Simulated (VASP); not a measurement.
## CdS (Greenockite): GW quasiparticle gap

Wanted: how far GW moves the Kohn-Sham levels of CdS (Greenockite). The cell is of the wurtzite type, one of the forms listed for this formula. The start is a cell from a database of measured crystal structures.

Main program and level: VASP 6.6.1; PBE; plane waves and PAW (Cd_GW, S_GW), in the first sound run; inputs show where later runs differ.

The database entry behind the starting cell differs from later determinations by our own check (about 0.35 % long), so it need not match the best structure at ambient conditions.

### 1. Set-up

It takes space group P6_3mc (No. 186, hexagonal). The conventional cell has a = 4.150 Å, b = 4.150 Å, c = 6.737 Å, α = 90.00°, β = 90.00°, γ = 120.00°. Nearest to Cd lie 4 S at 2.53 to 2.54 Å. Nearest to S lie 4 Cd at 2.53 to 2.54 Å. Farther neighbours and most contacts between anions are not listed.

Structure file:

```cif
data_structure
_symmetry_space_group_name_H-M 'P 1'
_symmetry_Int_Tables_number 1
_cell_length_a 4.1500
_cell_length_b 4.1500
_cell_length_c 6.7370
_cell_angle_alpha 90.000
_cell_angle_beta 90.000
_cell_angle_gamma 120.000
_cell_volume 100.48
loop_
_atom_site_label
_atom_site_type_symbol
_atom_site_fract_x
_atom_site_fract_y
_atom_site_fract_z
_atom_site_occupancy
Cd1 Cd 0.33333 0.66667 0.00000 1
Cd2 Cd 0.66667 0.33333 0.50000 1
S3 S 0.33333 0.66667 0.37500 1
S4 S 0.66667 0.33333 0.87500 1
```

### 2. Ground state, k-mesh 3×3×2

The orbitals come from a self-consistent PBE run with a tight EDIFF and a narrow smearing. KPOINTS_OPT adds the bands along a path, which shows whether the mesh holds the band edges.

File INCAR:

```
SYSTEM = CdS
PREC = Accurate
ENCUT = 300
EDIFF = 1E-08
NELM = 100
ISMEAR = 0
SIGMA = 0.01
LREAL = .FALSE.
ALGO = Normal
GGA = PE
NBANDS = 24
LORBIT = 11
LWAVE = .TRUE.
LCHARG = .FALSE.
KPAR = 2
```

File POSCAR:

```
CdS
1.0
    4.1500000000      0.0000000000      0.0000000000
   -2.0750000000      3.5940054257      0.0000000000
    0.0000000000      0.0000000000      6.7370000000
Cd S
2 2
Direct
    0.3333333333      0.6666666667      0.0000000000
    0.6666666667      0.3333333333      0.5000000000
    0.3333333333      0.6666666667      0.3750000000
    0.6666666667      0.3333333333      0.8750000000
```

File KPOINTS:

```
Automatic mesh
0
Gamma
3 3 2
0 0 0
```

File KPOINTS_OPT:

```
Line mode
12
Line-mode
Reciprocal
  0.00000000   0.00000000   0.00000000 GAMMA
  0.50000000   0.00000000   0.00000000 M

  0.50000000   0.00000000   0.00000000 M
  0.33333333   0.33333333   0.00000000 K

  0.33333333   0.33333333   0.00000000 K
  0.00000000   0.00000000   0.00000000 GAMMA

  0.00000000   0.00000000   0.00000000 GAMMA
  0.00000000   0.00000000   0.50000000 A

  0.00000000   0.00000000   0.50000000 A
  0.50000000   0.00000000   0.50000000 L

  0.50000000   0.00000000   0.50000000 L
  0.33333333   0.33333333   0.50000000 H

  0.33333333   0.33333333   0.50000000 H
  0.00000000   0.00000000   0.50000000 A

  0.50000000   0.00000000   0.50000000 L
  0.50000000   0.00000000   0.00000000 M

  0.33333333   0.33333333   0.00000000 K
  0.33333333   0.33333333   0.50000000 H
```

PAW data sets: Cd_GW and S_GW (PBE family, release 64).

On the command line:

```bash
mpirun -np 8 vasp_std
```

Log:

```text
[banner, memory and clock lines left out]
running    8 mpi-ranks, on    1 nodes
 distrk:  each k-point on    4 cores,    2 groups
 distr:  one band on    1 cores,    4 groups

 POSCAR found type information on POSCAR CdS
 POSCAR found :  2 types and       4 ions
|                                                                             |
|           W    W    AA    RRRRR   N    N  II  N    N   GGGG   !!!           |
|           W    W   A  A   R    R  NN   N  II  NN   N  G    G  !!!           |
|           W    W  A    A  R    R  N N  N  II  N N  N  G       !!!           |
|           W WW W  AAAAAA  RRRRR   N  N N  II  N  N N  G  GGG   !            |
|           WW  WW  A    A  R   R   N   NN  II  N   NN  G    G                |
|           W    W  A    A  R    R  N    N  II  N    N   GGGG   !!!           |
|                                                                             |
|     For optimal performance we recommend to set                             |
|       NCORE = 2 up to number-of-cores-per-socket                            |
|     NCORE specifies how many cores store one orbital (NPAR=cpu/NCORE).      |
|     This setting can greatly improve the performance of VASP for DFT.       |
|     The default, NCORE=1 might be grossly inefficient on modern             |
|     multi-core architectures or massively parallel machines. Do your        |
|     Unfortunately you need to use the default for GW and RPA                |
|     calculations (for HF NCORE is supported but not extensively tested      |
|     yet).                                                                   |
|                                                                             |

 LDA part: xc-table for (Slater+PW92), standard interpolation
 POSCAR, INCAR and KPOINTS ok, starting setup
 FFT: planning ... GRIDC
 FFT: planning ... GRID_SOFT
 FFT: planning ... GRID
 WAVECAR not read
 entering main loop
       N       E                     dE             d eps       ncg     rms          rms(c)
DAV:   1     0.184521958895E+03    0.18452E+03   -0.13225E+04   312   0.922E+02
DAV:   2    -0.218779135611E+01   -0.18671E+03   -0.18176E+03   424   0.329E+02
DAV:   3    -0.127959927239E+02   -0.10608E+02   -0.10539E+02   432   0.730E+01
DAV:   4    -0.133351783712E+02   -0.53919E+00   -0.53898E+00   480   0.167E+01
DAV:   5    -0.133529236530E+02   -0.17745E-01   -0.17745E-01   472   0.271E+00    0.101E+01
DAV:   6    -0.122174789877E+02    0.11354E+01   -0.20468E+00   392   0.148E+01    0.807E+00
DAV:   7    -0.121913295828E+02    0.26149E-01   -0.10637E+00   336   0.581E+00    0.273E+00
DAV:   8    -0.121846317177E+02    0.66979E-02   -0.10868E-01   392   0.304E+00    0.584E-01
DAV:   9    -0.121837739030E+02    0.85781E-03   -0.18904E-02   384   0.166E+00    0.830E-02
DAV:  10    -0.121838021049E+02   -0.28202E-04   -0.17027E-03   448   0.461E-01    0.409E-02
DAV:  11    -0.121839528578E+02   -0.15075E-03   -0.35379E-04   392   0.141E-01    0.124E-02
DAV:  12    -0.121839485945E+02    0.42633E-05   -0.53449E-05   440   0.754E-02    0.634E-03
DAV:  13    -0.121839510696E+02   -0.24751E-05   -0.12538E-05   384   0.328E-02    0.148E-03
DAV:  14    -0.121839510408E+02    0.28762E-07   -0.10907E-06   512   0.697E-03    0.706E-04
DAV:  15    -0.121839510294E+02    0.11406E-07   -0.10930E-07   384   0.253E-03    0.431E-04
DAV:  16    -0.121839510282E+02    0.12751E-08   -0.11791E-08   320   0.921E-04
   1 F= -.12183951E+02 E0= -.12183951E+02  d E =-.174941E-17
 Start KPOINTS_OPT (optional k-point list driver)
k-point batch [1-6\108]
       N       E                     dE             ncg
DAV:   1     0.466520099800E+03   -0.47252E+03      312
DAV:   2    -0.649574215829E+03   -0.11161E+04      432
DAV:   3    -0.708243724827E+03   -0.58670E+02      416
DAV:   4    -0.710896599967E+03   -0.26529E+01      504
DAV:   5    -0.710978366776E+03   -0.81767E-01      456
DAV:   6    -0.710983353703E+03   -0.49869E-02      528
DAV:   7    -0.710983483105E+03   -0.12940E-03      472
DAV:   8    -0.710983489395E+03   -0.62897E-05      504
DAV:   9    -0.710983489849E+03   -0.45411E-06      456
DAV:  10    -0.710983489895E+03   -0.46128E-07      336
DAV:  11    -0.710983489898E+03   -0.25445E-08      296
[...]
k-point batch [103-108\108]
       N       E                     dE             ncg
DAV:   1     0.356255643291E+03   -0.50222E+04      296
DAV:   2    -0.710839977410E+03   -0.10671E+04      384
DAV:   3    -0.774731818846E+03   -0.63892E+02      472
DAV:   4    -0.776867708326E+03   -0.21359E+01      408
DAV:   5    -0.776999132591E+03   -0.13142E+00      504
DAV:   6    -0.777006166225E+03   -0.70336E-02      448
DAV:   7    -0.777006515868E+03   -0.34964E-03      480
DAV:   8    -0.777006550537E+03   -0.34669E-04      448
DAV:   9    -0.777006553741E+03   -0.32040E-05      512
DAV:  10    -0.777006554096E+03   -0.35456E-06      272
DAV:  11    -0.777006554133E+03   -0.37177E-07      304
DAV:  12    -0.777006554137E+03   -0.42186E-08      192
 writing wavefunctions
```

The job ended after 9.6 s (8 MPI ranks of Intel Xeon 6975P-C (Granite Rapids), shared host; peak memory 1.1 GiB).

The logs omit lines about the potential files and the build; timing stands in the text.

OUTCAR, selected parts (step 2):

```text
ion  position               nearest neighbor table
   1  0.333  0.667  0.000-   3 2.53   4 2.54   4 2.54   4 2.54
   2  0.667  0.333  0.500-   4 2.53   3 2.54   3 2.54   3 2.54
   3  0.333  0.667  0.375-   1 2.53   2 2.54   2 2.54   2 2.54
   4  0.667  0.333  0.875-   2 2.53   1 2.54   1 2.54   1 2.54

  LATTYP: Found a hexagonal cell.
 ALAT       =     4.1500000000
 C/A-ratio  =     1.6233734940

 Subroutine GETGRP returns: Found 12 space group operations
 (whereof  6 operations were pure point group operations)

The static configuration has the point symmetry C_3v.
 The point group associated with its full space group is C_6v.

 Found      6 irreducible k-points:

   k-points           NKPTS =      6   k-points in BZ     NKDIM =      6   number of bands    NBANDS=     24

   dimension x,y,z NGX =    24 NGY =   24 NGZ =   40
   dimension x,y,z NGXF=    48 NGYF=   48 NGZF=   80

   ENCUT  =  300.0 eV  22.05 Ry    4.70 a.u.   5.86  5.86  9.51*2*pi/ulx,y,z

   NELECT =      36.0000    total number of electrons

 k-points in reciprocal lattice and weights: Automatic mesh
   0.00000000  0.00000000  0.00000000       0.056
   0.33333333  0.00000000  0.00000000       0.333
   0.33333333  0.33333333  0.00000000       0.111
   0.00000000  0.00000000  0.50000000       0.056
   0.33333333  0.00000000  0.50000000       0.333
   0.33333333  0.33333333  0.50000000       0.111

 average (electrostatic) potential at core
       1 -68.6805       2 -68.6805       3 -91.1320       4 -91.1320

 E-fermi :   2.6299

 k-point     1 :       0.0000    0.0000    0.0000
  band No.  band energies     occupation
    ...
     14       1.8125      2.00000
     15       1.8125      2.00000
     16       2.5226      2.00000
     17       2.5720      2.00000
     18       2.5720      2.00000
     19       3.7376      0.00000
     20       5.3267      0.00000
     21       9.0078      0.00000
     22       9.0078      0.00000
     23       9.3353      0.00000
    ...

 k-point     2 :       0.3333    0.0000    0.0000
  band No.  band energies     occupation
    ...
     14      -0.3621      2.00000
     15       0.0606      2.00000
     16       0.9624      2.00000
     17       1.7478      2.00000
     18       2.0225      2.00000
     19       5.9644      0.00000
     20       6.5432      0.00000
     21       7.9132      0.00000
     22       8.7523      0.00000
     23       9.5961      0.00000
    ...

 k-point     3 :       0.3333    0.3333    0.0000
  band No.  band energies     occupation
    ...
     14      -1.0828      2.00000
     15      -0.4795      2.00000
     16       0.7317      2.00000
     17       0.7317      2.00000
     18       0.9742      2.00000
     19       7.2035      0.00000
     20       7.6156      0.00000
     21       7.6156      0.00000
     22       9.7121      0.00000
     23       9.9600      0.00000
    ...

  Total        1.3726003      1.3726003      1.2265868      0.0000000      0.0000000      0.0000000
  in kB       21.8857431     21.8857431     19.5575973      0.0000000      0.0000000      0.0000000
  external PRESSURE =      21.1096945 kB  Pullay stress =       0.0000000 kB

  energy-cutoff  :      300.00
  volume of cell :      100.48
      direct lattice vectors                 reciprocal lattice vectors
     4.150000000  0.000000000  0.000000000     0.240963855  0.139120547  0.000000000
    -2.075000000  3.594005426  0.000000000     0.000000000  0.278241094  0.000000000
     0.000000000  0.000000000  6.737000000     0.000000000  0.000000000  0.148434021

 POSITION                                       TOTAL-FORCE (eV/Angst)
 -----------------------------------------------------------------------------------
     -0.00000      2.39600      0.00000         0.000000     -0.000000     -0.018552
      2.07500      1.19800      3.36850        -0.000000      0.000000     -0.018552
     -0.00000      2.39600      2.52637        -0.000000     -0.000000      0.018552
      2.07500      1.19800      5.89487        -0.000000      0.000000      0.018552
 -----------------------------------------------------------------------------------
    total drift:                               -0.000000     -0.000000     -0.000448

  FREE ENERGIE OF THE ION-ELECTRON SYSTEM (eV)
  ---------------------------------------------------
  free  energy   TOTEN  =       -12.1839510282 eV

  energy  without entropy=      -12.1839510282  energy(sigma->0) =      -12.18395103

 total charge
# of ion       s       p       d       f       tot
--------------------------------------------------
    1        0.484   0.416   9.705   0.024  10.628
    2        0.484   0.416   9.705   0.024  10.628
    3        1.309   2.385   0.023   0.000   3.717
    4        1.309   2.385   0.023   0.000   3.717
--------------------------------------------------
tot          3.585   5.601  19.456   0.047  28.690

[... 3 further parts left out ...]
```

This step gave:

```
free energy (TOTEN)               : -12.18 eV
Fermi energy                      : 2.630 eV
pressure                          : 2.111 GPa
least gap on mesh and path        : 1.166 eV
least direct gap on mesh and path : 1.166 eV
```

The highest empty bands on the path are converged less tightly, to about 0.1 eV. The electronic bands at the labelled points (eV, zero at the valence-band top; v1 is the highest filled band, c1 the lowest empty one):

```
          point     v4     v3     v2     v1    c1    c2    c3    c4
              Γ  -0.76  -0.05   0.00   0.00  1.17  2.75  6.44  6.44
0.45 of the way  -1.74  -1.27  -0.42  -0.31  2.78  3.91  5.51  6.48
              M  -2.63  -1.85  -1.29  -0.73  3.68  3.86  5.09  6.35
0.45 of the way  -2.64  -2.14  -1.41  -1.13  4.20  4.55  4.94  6.39
              K  -3.05  -1.84  -1.84  -1.60  4.63  5.04  5.04  7.14
0.45 of the way  -2.51  -1.81  -0.76  -0.72  3.57  4.62  5.57  5.61
              Γ  -0.76  -0.05   0.00   0.00  1.17  2.75  6.44  6.44
0.45 of the way  -0.67  -0.67  -0.10  -0.10  1.95  2.82  6.34  6.49
              A  -0.39  -0.39  -0.39  -0.39  2.81  2.81  6.15  6.15
0.55 of the way  -1.35  -1.35  -0.95  -0.95  3.78  3.78  5.40  5.40
              L  -1.32  -1.32  -1.32  -1.32  3.45  3.45  5.36  5.36
0.45 of the way  -1.87  -1.87  -1.17  -1.17  3.91  3.91  5.64  5.64
              H  -2.39  -2.39  -1.11  -1.11  4.36  4.36  6.08  6.08
0.45 of the way  -1.42  -1.42  -1.23  -1.23  4.15  4.15  5.45  5.45
              A  -0.39  -0.39  -0.39  -0.39  2.81  2.81  6.15  6.15
      jump to L  -1.32  -1.32  -1.32  -1.32  3.45  3.45  5.36  5.36
0.55 of the way  -2.20  -1.73  -1.12  -0.88  3.33  3.89  5.51  5.69
              M  -2.63  -1.85  -1.29  -0.73  3.68  3.86  5.09  6.35
      jump to K  -3.05  -1.84  -1.84  -1.60  4.63  5.04  5.04  7.14
0.45 of the way  -2.90  -1.81  -1.52  -1.52  4.79  4.79  5.00  6.77
              H  -2.39  -2.39  -1.11  -1.11  4.36  4.36  6.08  6.08
```

Of the projections kept (Cd, S), the largest for each band there; the rest of the weight can lie on other orbitals:

```
point      v4      v3      v2      v1       c1       c2       c3       c4
    Γ  S 0.75  S 0.77  S 0.77  S 0.77  Cd 0.57  Cd 0.69  Cd 0.76  Cd 0.76
    M  S 0.67  S 0.75  S 0.71  S 0.75  Cd 0.56  Cd 0.72  Cd 0.51   S 0.59
    K  S 0.71  S 0.70  S 0.70  S 0.70  Cd 0.68   S 0.51   S 0.51   S 0.72
    Γ  S 0.75  S 0.77  S 0.77  S 0.77  Cd 0.57  Cd 0.69  Cd 0.76  Cd 0.76
    A  S 0.76  S 0.76  S 0.76  S 0.76  Cd 0.54  Cd 0.54  Cd 0.50  Cd 0.50
    L  S 0.74  S 0.74  S 0.73  S 0.73  Cd 0.66  Cd 0.66  Cd 0.64  Cd 0.64
```

The cell has a gap of 1.17 eV on mesh and path and a pressure of +2.1 GPa, which holds the misfit of the given cell and coordinates with this functional, and any error of cutoff, mesh and data sets. Spin-orbit coupling is left out, which can shift or reorder these edges.

### 3. Empty bands, k-mesh 3×3×2

ALGO = Exact makes the empty bands from the converged ground state in one step. LOPTICS writes the k-derivatives of the orbitals (WAVEDER), which give the long-wavelength limit of the screening.

File INCAR:

```
SYSTEM = CdS
PREC = Accurate
ENCUT = 300
ISMEAR = 0
SIGMA = 0.01
LREAL = .FALSE.
GGA = PE
NBANDS = 232
ALGO = Exact
NELM = 1
LWAVE = .TRUE.
LCHARG = .FALSE.
LOPTICS = .TRUE.
NEDOS = 1000
CSHIFT = 0.1
```

POSCAR is that of step 2.

KPOINTS is that of step 2.

On the command line:

```bash
mpirun -np 8 vasp_std
```

Log:

```text
[banner, memory and clock lines left out]
running    8 mpi-ranks, on    1 nodes
 distrk:  each k-point on    8 cores,    1 groups
 distr:  one band on    1 cores,    8 groups

 POSCAR found type information on POSCAR CdS
 POSCAR found :  2 types and       4 ions
 [... a notice as in an earlier step ...]

 LDA part: xc-table for (Slater+PW92), standard interpolation
 found WAVECAR, reading the header
  number of bands has changed, file:    24 present:   232
  trying to continue reading WAVECAR, but it might fail
 POSCAR, INCAR and KPOINTS ok, starting setup
 FFT: planning ... GRIDC
 FFT: planning ... GRID_SOFT
 FFT: planning ... GRID
 reading WAVECAR
 random initialization beyond band           24
 the WAVECAR file was read successfully
 initial charge from wavefunction
 entering main loop
       N       E                     dE             d eps       ncg     rms          rms(c)
DIA:   1    -0.121839510064E+02   -0.12184E+02    0.00000E+00     0   0.000E+00
   1 F= -.12183951E+02 E0= -.12183951E+02  d E =-.453250E-30
 writing wavefunctions
 optical routines
 imaginary and real dielectric function
 recalculating local potential from charge density
 direction            1
 direction            2
 direction            3
```

Elapsed: 5.4 s, on 8 MPI ranks; peak memory 1.2 GiB; 37 s of CPU time.

From OUTCAR (step 3):

```text
 Found      6 irreducible k-points:

   k-points           NKPTS =      6   k-points in BZ     NKDIM =      6   number of bands    NBANDS=    232

   NELECT =      36.0000    total number of electrons

 E-fermi :   2.6511

 k-point     2 :       0.3333    0.0000    0.0000
  band No.  band energies     occupation
    ...
     14      -0.3621      2.00000
     15       0.0606      2.00000
     16       0.9625      2.00000
     17       1.7478      2.00000
     18       2.0225      2.00000
     19       5.9644      0.00000
     20       6.5432      0.00000
     21       7.9132      0.00000
     22       8.7523      0.00000
     23       9.5961      0.00000
    ...

 k-point     4 :       0.0000    0.0000    0.5000
  band No.  band energies     occupation
    ...
     14       0.1063      2.00000
     15       2.1784      2.00000
     16       2.1784      2.00000
     17       2.1784      2.00000
     18       2.1784      2.00000
     19       5.3835      0.00000
     20       5.3835      0.00000
     21       8.7224      0.00000
     22       8.7224      0.00000
     23       9.3567      0.00000
    ...

  Total        1.3739722      1.3739722      1.2281563      0.0000000      0.0000000      0.0000000
  in kB       21.9076180     21.9076180     19.5826219      0.0000000      0.0000000      0.0000000
  external PRESSURE =      21.1326193 kB  Pullay stress =       0.0000000 kB

 POSITION                                       TOTAL-FORCE (eV/Angst)
 -----------------------------------------------------------------------------------
     -0.00000      2.39600      0.00000         0.000000     -0.000000     -0.018508
      2.07500      1.19800      3.36850        -0.000000      0.000000     -0.018508
     -0.00000      2.39600      2.52637        -0.000000     -0.000000      0.018508
      2.07500      1.19800      5.89487         0.000000      0.000000      0.018508
 -----------------------------------------------------------------------------------
    total drift:                               -0.000000     -0.000000     -0.000239

  FREE ENERGIE OF THE ION-ELECTRON SYSTEM (eV)
  ---------------------------------------------------
  free  energy   TOTEN  =       -12.1839510064 eV

  energy  without entropy=      -12.1839510064  energy(sigma->0) =      -12.18395101

 plasma frequency squared (from intraband transitions) (eV^2)
  --------------------------------------------------------------------------------------
       0.000       0.000       0.000
       0.000       0.000      -0.000
       0.000      -0.000       0.000

[... 12 parts as in an earlier step ...]

[... 1 further part left out ...]
```

The gap is read on the k-mesh alone, so it is an upper bound where the band edges lie off the mesh.

A gap read on the k-mesh alone can miss the band edges.

Numbers from this step:

```yaml
gap_on_the_k_mesh: 1.166 eV
least_direct_gap_on_the_k_mesh: 1.166 eV
```

WAVECAR now holds 232 bands for 36 electrons. Its independent-particle dielectric tensor has xx, yy, zz = 14.3, 14.3, 12.7 on this mesh, which isn't tested for convergence in mesh or bands and lacks local fields.

(Continued in part 2 of 3.)

[Lines on the potential files, build, host, timing and source positions are cut from VASP's logs without a mark.]

[Logs are printed without paths, hosts, clocks, repeated set-up lines and the standing remarks that a program may print on its own settings, such as how far it seeks lower states.]

[Hosts, paths, dates, database ids (printed as entryN), source tags and the programs' standing remarks are cut or masked in the printed files.]

[Pressures printed for these runs are not shown converged in the cutoff: they can be off by several GPa and have the wrong sign.]

[In band tables of VASP the shares of atoms and orbitals are scaled to a sum of 1 inside the atoms' spheres.]
